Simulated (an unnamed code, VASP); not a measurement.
# Cross-check of CoRh2O4 between VASP and the unnamed code, part 2 of 2

Wanted: the spread between two codes on one cell, functional and k mesh.

VASP 6.6.1 and the unnamed code.

So far. Step 2 (VASP: single point, PBE, DFT+U): The run ends at a pressure of 5.40 GPa, with forces up to 0.15 eV/Å.

In doubt: warnings of the run leave room for a lower electronic state, so energies may not be the lowest and differences between runs may mislead.

## Step 3: unnamed code: single point, PBE, DFT+U

Level of this step: the unnamed code beside VASP: Kohn-Sham DFT, plane waves, PBE, DFT+U (unnamed code).

The unnamed code runs on its default PAW (the set named soft_2) files.

The same cell, functional, mesh and smearing now go to the unnamed code, which takes its cutoff from its data sets.

Contents of input.yaml:

```yaml
crystal:
  lattice:
    - [0.0, 4.2517911642, 4.2517911642]
    - [4.2517911642, 0.0, 4.2517911642]
    - [4.2517911642, 4.2517911642, 0.0]
  atoms:
    - { symbol: Co, position: [0.5, 0.5, 0.5], spin: 3.0 }
    - { symbol: Co, position: [0.75, 0.75, 0.75], spin: 3.0 }
    - { symbol: Rh, position: [0.125, 0.125, 0.625], spin: 1.0 }
    - { symbol: Rh, position: [0.125, 0.125, 0.125], spin: 1.0 }
    - { symbol: Rh, position: [0.125, 0.625, 0.125], spin: 1.0 }
    - { symbol: Rh, position: [0.625, 0.125, 0.125], spin: 1.0 }
    - { symbol: O, position: [0.88386296, 0.34841111, 0.88386296] }
    - { symbol: O, position: [0.88386296, 0.88386296, 0.88386296] }
    - { symbol: O, position: [0.88386296, 0.88386296, 0.34841111] }
    - { symbol: O, position: [0.36613704, 0.36613703, 0.9015889] }
    - { symbol: O, position: [0.36613703, 0.9015889, 0.36613704] }
    - { symbol: O, position: [0.34841111, 0.88386296, 0.88386296] }
    - { symbol: O, position: [0.36613704, 0.36613703, 0.36613704] }
    - { symbol: O, position: [0.9015889, 0.36613704, 0.36613703] }
hamiltonian:
  xc: pbe
  pseudopotentials: { kind: paw }
  hubbard:
    sites:
      - { species: Co, l: d, u_eff: 3.5 }
      - { species: Rh, l: d, u_eff: 2.0 }
magnetization:
  spin_polarized: true
kpoints:
  mp_grid: { grid: [6, 6, 6] }
scf:
  occupations: { method: fermi_dirac, width: 0.02 }
  n_extra_bands: 14
output:
  forces: true
  stress: true
  eigenvalues: true
```

Run with:

```console
dft run input.yaml --threads 4 --pin off --max-ram 9216MiB --backend cpu --events-out ev --progress --plain --runs-dir out
```

Numbers of over 12 decimals in the logs are rounded to 6 here.

Log:

```text
Warning: the band count 89 (scf.n_extra_bands) hosts the net moment |M| = 10.0000 μB (N_el = 150) but caps the reachable moment at 2·n_bands − N_el = 28.0000 μB, below the 96 bands that the automatic rule leaves for it — a moment growing past the seed, or the majority channel's smearing tail, pins there with fewer empty majority states than that count leaves; raise or omit scf.n_extra_bands unless the cap is intended
Co: projections on atomic orbitals take those of the free atom [Ne] 3s2 3p6 3d7 4s2, of charge +0.00 (hamiltonian.pseudopotentials.projection_atoms); the dataset's partial waves leave at most 1.4e-6 of an orbital's norm unspanned inside its sphere
Rh: projections on atomic orbitals take those of the free atom [Ar 3d10] 4s2 4p6 4d8 5s1, of charge +0.00 (hamiltonian.pseudopotentials.projection_atoms); the dataset's partial waves leave at most 8.9e-6 of an orbital's norm unspanned inside its sphere
O: projections on atomic orbitals take those of the free atom [He] 2s2 2p4, of charge +0.00 (hamiltonian.pseudopotentials.projection_atoms); the dataset's partial waves leave at most 1.9e-8 of an orbital's norm unspanned inside its sphere
scf.n_extra_bands = 14 over 75 filled bands (N_el = 150.0): the run solves 89 bands
Engine: dft, aarch64-unknown-linux-gnu
Pseudopotentials: kind: paw
Pseudopotential: Co, paw, valence charge 17, recommended cutoff 420 eV (normal), Co.paw
Pseudopotential: Rh, paw, valence charge 17, recommended cutoff 420 eV (normal), Rh.paw
Pseudopotential: O, paw, valence charge 6, recommended cutoff 420 eV (normal), O.paw
Functional definition: PBE
  parameter kappa = 0.804
  parameter beta = 0.066725
  exchange = pbe_x(kappa = kappa, mu = beta*pi^2/3)
  correlation = pbe_c(beta = beta)
Crystal: 14 atoms, lattice volume = 153.725 Å³
Basis set: ecut = 420 eV, 2975 PW (Γ), exchange–correlation on 90×90×90 points (8 copies of the dense FFT grid, shifted against one another)
Bands: 89, of which v1, the nominal top of the filled ones, is band 75 counted from 1 (74 counted from 0)
Symmetry: 48 space group operations
Space group: Fd-3m (ITA 227), of the structure as read, at distance tolerance 5.4e-5 Å
Magnetic group: BNS 227.128 (UNI 1630), of the structure as read, at distance tolerance 5.4e-5 Å
k-points: 16 of 216
Non-local potential: Co, projectors of the file, l = 0: 3, l = 1: 2, l = 2: 3, l = 3: 1
Non-local potential: Rh, projectors of the file, l = 0: 3, l = 1: 2, l = 2: 2, l = 3: 1
Non-local potential: O, projectors of the file, l = 0: 2, l = 1: 2, l = 2: 1
PAW form: soft (Blöchl's): semilocal exchange-correlation on the pseudo side does not see the compensation charge
PAW one-centre angular grid: Co, 590 points (default); XC on 64 Gauss nodes
PAW one-centre angular grid: Rh, 590 points (default); XC on 64 Gauss nodes
PAW one-centre angular grid: O, 110 points (default); XC on 64 Gauss nodes
Initial density: superposition of atomic densities (chi_scale 0.1, normalization cell, long waves kept (reshape's long-wave potential 0.08 eV rms))
Starting moments: Σ|m| = 10 μB on 6 of 14 sites
Initial wavefunctions: pseudopotential atomic-orbital guess
Functional: x = pbe(κ = 0.804, μ = 0.219515), c = pbe(β = 0.066725)
SCF iter   1: F=—  HF=-40408.283032 eV  |F-HF|=—  |Δ(HF+E_count)|=         —  Δρ=3.56e-1 (↑9.39e-2 ↓3.56e-1)  dr2=2.92e2  dr2_m=3.13e1  M=6.000 μB ∫|m|=6.103 μB  β_m=0.30  ethr=3.10e-3  ⟨swp⟩=6.0  Hψ=9699  notcnv=0
preconditioner: auto → Kerker (q_TF=auto, 2.717 Å⁻¹)  [metal: Δε(μ)=0.007 eV  Ē_g=9.733 eV  σ=0.020 eV  W_gap=0.08  n_scr=58 (ndim 8)  ℏωp=30.2 eV  f_vac=0.000  D(μ)=8.70/eV (n_scr^D=64)]
spin=Collinear: Kerker preconditioning applied to the charge; magnetization (m = ρ↑ − ρ↓) channel mixes plain (no charge-response kernel on spin).
SCF iter   2: F=—  HF=-40384.461249 eV  |F-HF|=—  |Δ(HF+E_count)|=    2.38e1  Δρ=1.66e-1 (↑6.34e-2 ↓1.66e-1)  dr2=3.43e1  dr2_m=6.27e0  M=6.437 μB ∫|m|=6.632 μB  β_m=0.30  ethr=3.10e-3  ⟨swp⟩=3.5  Hψ=7208  notcnv=0  defer=83
SCF iter   3: F=—  HF=-40383.045680 eV  |F-HF|=—  |Δ(HF+E_count)|=    1.42e0  Δρ=5.91e-2 (↑4.50e-2 ↓5.91e-2)  dr2=5.37e0  dr2_m=1.04e0  M=6.000 μB ∫|m|=6.031 μB  β_m=0.30  ethr=3.10e-3  ⟨swp⟩=2.6  Hψ=6229  notcnv=0  defer=120
SCF iter   4: F=—  HF=-40384.979033 eV  |F-HF|=—  |Δ(HF+E_count)|=    1.93e0  Δρ=6.32e-2 (↑3.04e-2 ↓6.32e-2)  dr2=4.94e0  dr2_m=2.17e0  M=6.000 μB ∫|m|=6.100 μB  β_m=0.30  ethr=3.10e-3  ⟨swp⟩=2.3  Hψ=5316  notcnv=0  defer=130
SCF iter   5: F=—  HF=-40386.238161 eV  |F-HF|=—  |Δ(HF+E_count)|=    1.26e0  Δρ=4.45e-2 (↑2.15e-2 ↓4.45e-2)  dr2=2.72e0  dr2_m=1.09e0  M=6.000 μB ∫|m|=6.064 μB  β_m=0.30  ethr=3.10e-3  ⟨swp⟩=2.0  Hψ=3630  notcnv=0  defer=128
SCF iter   6: F=—  HF=-40386.695126 eV  |F-HF|=—  |Δ(HF+E_count)|=   4.57e-1  Δρ=2.55e-2 (↑1.24e-2 ↓2.55e-2)  dr2=5.53e-1  dr2_m=4.71e-1  M=6.000 μB ∫|m|=6.046 μB  β_m=0.30  ethr=1.81e-3  ⟨swp⟩=2.5  Hψ=4389  notcnv=0  defer=128
SCF iter   7: F=—  HF=-40387.062938 eV  |F-HF|=—  |Δ(HF+E_count)|=   3.68e-1  Δρ=1.90e-2 (↑1.02e-2 ↓1.90e-2)  dr2=2.92e-1  dr2_m=2.66e-1  M=6.000 μB ∫|m|=6.043 μB  β_m=0.30  ethr=3.69e-4  ⟨swp⟩=2.0  Hψ=3746  notcnv=0  defer=126
Mixer restart at iter 7: flushing history
[...]
Symmetry: 8 space group operations
k-points: 36 of 216
Initial density: read from a saved state, or passed on in memory by an earlier SCF of this step, an earlier step, the calling program or the single point that the run made first
Starting moments: Σ|m| = 10 μB on 6 of 14 sites; this step starts from the density that it was given
Initial wavefunctions: those read from a saved state, or passed on in memory by an earlier step or the calling program
iter 1 solved again at ethr=1.22e-12 eV; its pass at ethr=6.67e-7 eV (dr2=1.83e-9 eV) is discarded
SCF iter   1: F=—  HF=-40387.507408 eV  |F-HF|=—  |Δ(HF+E_count)|=         —  Δρ=9.51e-7 (↑5.53e-7 ↓9.51e-7)  dr2=1.83e-9  dr2_m=1.65e-10  M=6.000 μB ∫|m|=6.041 μB  ethr=1.22e-12  ⟨swp⟩=1.0  Hψ=27257  notcnv=0
preconditioner: auto → Resta (q_TF=auto, 2.717 Å⁻¹)  ε∞=11.0  [insulator: Δε(μ)=1.531 eV  Ē_g=9.554 eV  σ=0.020 eV  W_gap=1.00  n_scr=58 (ndim 8)  ℏωp=30.2 eV  f_vac=0.061  D(μ)=0.00/eV (n_scr^D=0)  ε∞_Penn≈11.0]
spin=Collinear: Resta preconditioning applied to the charge; magnetization (m = ρ↑ − ρ↓) channel mixes plain (no charge-response kernel on spin).
SCF iter   2: F=—  HF=-40387.501090 eV  |F-HF|=—  |Δ(HF+E_count)|=   6.32e-3  Δρ=7.20e-4 (↑2.84e-4 ↓7.20e-4)  dr2=9.51e-4  dr2_m=8.82e-5  M=6.000 μB ∫|m|=6.041 μB  ethr=6.67e-7  ⟨swp⟩=1.0  Hψ=23925  notcnv=0
SCF iter   3: F=—  HF=-40387.507415 eV  |F-HF|=—  |Δ(HF+E_count)|=   6.32e-3  Δρ=2.79e-4 (↑2.78e-4 ↓2.79e-4)  dr2=3.32e-4  dr2_m=3.47e-6  M=6.000 μB ∫|m|=6.041 μB  ethr=6.67e-7  ⟨swp⟩=1.0  Hψ=18158  notcnv=0
SCF iter   4: F=—  HF=-40387.507406 eV  |F-HF|=—  |Δ(HF+E_count)|=   9.60e-6  Δρ=2.11e-5 (↑1.72e-5 ↓2.11e-5)  dr2=1.02e-6  dr2_m=1.40e-7  M=6.000 μB ∫|m|=6.041 μB  ethr=2.80e-7  ⟨swp⟩=1.0  Hψ=13110  notcnv=0
an SCF along what the orbitals of the run's state read of its open shells (or to have them read: on a GPU, or by another smearing), with 40 of the crystal's symmetry operations given up (36 k-points in place of 16), reached no lower state that the run goes on to. This is no proof of a minimum
WARN: an SCF from ferrimagnetic starting moments (-3.00, 3.00, 1.00, 1.00, 1.00, 1.00, 0.00, 0.00, 0.00, 0.00, 0.00, 0.00, 0.00, 0.00 Bohr magnetons, atom by atom) was not made, by what the run has read of turns of its moments that order reads lower: the deck asks for what bars it, or types moments that do (magnetization.spin_polarized, in the input reference, names some of the keys), or the run goes by scf.lower_state_search: light, the default, which as a rule tries one only behind a close that has lost an order of both signs, or on which an open d or half-filled 4f shell of a PAW file has lost a moment that was set nearer to Hund's than to what is left; [rest of the remark cut]
SCF converged after 18 iterations
an eigenvalue changed by more than its tolerance at an iteration that met the thresholds in force, so the SCF went on 1 time: the last check found none over its tolerance
Magnetization: 6.0000 μB (78.0000 up, 72.0000 down)
Absolute magnetization: 6.0346 μB (∫|ρ↑−ρ↓|, with the PAW one-centre terms)
Spin contamination: 0.0228 ħ² per cell (⟨S²⟩ above its minimum at these occupations)
Per-site moments (μB) at R_I (Å): [(2.420152, 0.813293), (2.420152, 0.813293), (0.039481, 0.846985), (0.039481, 0.846985), (0.039481, 0.846985), (0.039481, 0.846985), (0.041803, 0.813293), (0.041803, 0.813293), (0.041803, 0.813293), (0.041803, 0.813293), (0.041803, 0.813293), (0.041803, 0.813293), (0.041803, 0.813293), (0.041803, 0.813293)]
Free energy (F): -40387.507408 eV
Harris-Foulkes:  -40387.507408 eV  (|F-HF|=8.59e-10)
Internal energy: -40387.507408 eV  (E = F + TS)
E sigma→0 (E₀):  -40387.507408 eV
Fermi energy:    13.366406 eV
--- Per-component energies (eV) ---
  E_band       = -1513.582181
  E_kinetic    = 4575.003582
  E_local      = -17825.911414  (includes V_loc(G=0)·N_el)
  E_nonlocal   = 2741.084056
  E_hartree    = 6827.255300
  E_xc         = -1780.652047
  E_vxc        = -2257.594466  (∫ρ·V_xc dr)
  E_hubbard    = 5.435867  (on-site DFT+U / exact-exchange correction)
  E_vhub       = -44.898611  (the Hubbard potential's part of the band-sum identity)
  E_paw        = -18650.984480  (= ΣΔE_a)
  E_vpaw       = -2355.803847  (= ΣTr[D̂ρ^β])
  E_aug_tail   = 0.024603  (compensation charges beyond the density's cutoff)
  E_ewald      = -16278.762874
  E_smearing   = -0.000000  (= −TS)
  E_closure    = -0.000000  (closes the sum)
  Σ components = -40387.507408   (vs F -40387.507408, Δ=0.00e0)
--- Forces (eV/Å), atoms counted from 1 ---
  atom   1  Co     0.00000000     0.00000000     0.00000000
  atom   2  Co    -0.00000000    -0.00000000     0.00000000
  atom   3  Rh    -0.00000000    -0.00000000    -0.00000000
  atom   4  Rh    -0.00000000    -0.00000000     0.00000000
  atom   5  Rh    -0.00000000    -0.00000000    -0.00000000
  atom   6  Rh    -0.00000000    -0.00000000    -0.00000000
  atom   7  O     -0.12987960     0.12987960    -0.12987960
  atom   8  O      0.12987960     0.12987960     0.12987960
  atom   9  O     -0.12987960    -0.12987960     0.12987960
  atom  10  O      0.12987960     0.12987960    -0.12987960
  atom  11  O      0.12987960    -0.12987960     0.12987960
  atom  12  O      0.12987960    -0.12987960    -0.12987960
  atom  13  O     -0.12987960    -0.12987960    -0.12987960
  atom  14  O     -0.12987960     0.12987960     0.12987960
  max |Σ_I F_I| component: 8.33e-17 eV/Å
--- Stress (GPa, compression-positive) ---
        6.586250      -0.000000       0.000000
       -0.000000       6.586250      -0.000000
       -0.000000      -0.000000       6.586250
  P = ⅓ Tr σ = 6.5862 GPa (65.862 kbar)
--- Band table (eV; the first three rows and the last of 32) ---
  k-point 0 ↑: bands = [... 71 lower, 11.2151, 11.7474, 11.7474, 11.7474, 12.2457, 12.2457, 12.2457, 15.7120, ... 10 higher]
  k-point 1 ↑: bands = [... 71 lower, 11.6625, 11.7474, 11.8078, 11.8078, 12.2241, 12.2241, 12.2664, 15.5882, ... 10 higher]
  k-point 2 ↑: bands = [... 71 lower, 11.7474, 11.8737, 11.9327, 11.9327, 12.1853, 12.1853, 12.2799, 15.3562, ... 10 higher]
  k-point 15 ↓: bands = [... 71 lower, 12.3467, 14.2973, 14.2973, 14.7291, 14.7291, 15.0082, 15.0082, 15.5897, ... 10 higher]
Occupation matrices written to <dir>
```

The job ended after 2.6 min (4 threads of Arm Neoverse N1, shared host; peak memory 3.1 GiB; 10 min of CPU time).

Reading the cycles: dr2 is the Hartree energy of the density residual (eV), the measure of convergence; HF is the Harris–Foulkes estimate of the energy, which meets the free energy F at convergence.

The run ends at a pressure of 6.59 GPa, with forces up to 0.22 eV/Å.

## Step 4: Side by side

Known differences besides the potentials themselves: U acts on the PAW sphere in VASP and on atomic orbitals in the unnamed code, so only states and trends compare; the data sets hold 150 valence electrons in the unnamed code (default PAW (the set named soft_2) files) and 126 in VASP; the cutoff is 420 eV in the unnamed code and 480 eV in VASP (PREC = Normal); site moments are counted in spheres of each program's own size. Total energies have different zeros and are not compared.

Compared:

| quantity | unnamed code | VASP | difference |
| --- | --- | --- | --- |
| pressure (GPa) | 6.59 | 5.40 | +1.19 |
| pressure without the unnamed code's Pulay correction (GPa) | 5.84 | 5.40 | +0.44 |
| gap on the k mesh (eV) | 1.531 | 1.454 | +0.077 |
| total moment (μB) | 6.00 | 6.00 | 0.00 |
| moment on Co1 (μB) | 2.42 | 2.66 | -0.24 |
| moment on Co2 (μB) | 2.42 | 2.66 | -0.24 |
| moment on Rh3 (μB) | 0.04 | 0.05 | -0.01 |
| moment on Rh4 (μB) | 0.04 | 0.05 | -0.01 |
| moment on Rh5 (μB) | 0.04 | 0.05 | -0.01 |
| moment on Rh6 (μB) | 0.04 | 0.05 | -0.01 |

Forces on 7 of the 14 atoms, those with the largest forces and the largest differences (eV/Å; atoms numbered as in POSCAR):

| atom | unnamed code x, y, z | VASP x, y, z |
| --- | --- | --- |
| O7 | -0.130, 0.130, -0.130 | -0.086, 0.086, -0.086 |
| O8 | 0.130, 0.130, 0.130 | 0.086, 0.086, 0.086 |
| O9 | -0.130, -0.130, 0.130 | -0.086, -0.086, 0.086 |
| O10 | 0.130, 0.130, -0.130 | 0.086, 0.086, -0.086 |
| O11 | 0.130, -0.130, 0.130 | 0.086, -0.086, 0.086 |
| O12 | 0.130, -0.130, -0.130 | 0.086, -0.086, -0.086 |
| O13 | -0.130, -0.130, -0.130 | -0.086, -0.086, -0.086 |

The forces differ by 33 meV/Å r.m.s., which is 51.0 % of the r.m.s. force of 0.07 eV/Å (both taken over all components). A gap on the mesh is an upper bound, since the band edges may lie between its points. The unnamed code's pressure holds a Pulay correction of 0.74 GPa; VASP's holds none.

## Step 5: Results

```yaml
r_m_s_force_difference_single_point_pbe_dft_u: 33 meV/Å
difference_in_pressure_single_point_pbe_dft_u: 1.2 GPa
difference_in_gap_on_the_k_mesh_single_point_pbe_dft_u: 0.077 eV
```

**Reading.** The r.m.s. force difference is 33 meV/Å (single point, PBE, DFT+U). How closely two codes agree says nothing of how well the functional describes the real material.

[Lines on the potential files, build, host, timing and source positions are cut from VASP's logs without a mark.]

[Logs are printed without paths, hosts, clocks, repeated set-up lines and the standing remarks that a program may print on its own settings, such as how far it seeks lower states.]

[Hosts, paths, dates, database ids (printed as entryN), source tags and the programs' standing remarks are cut or masked in the printed files.]
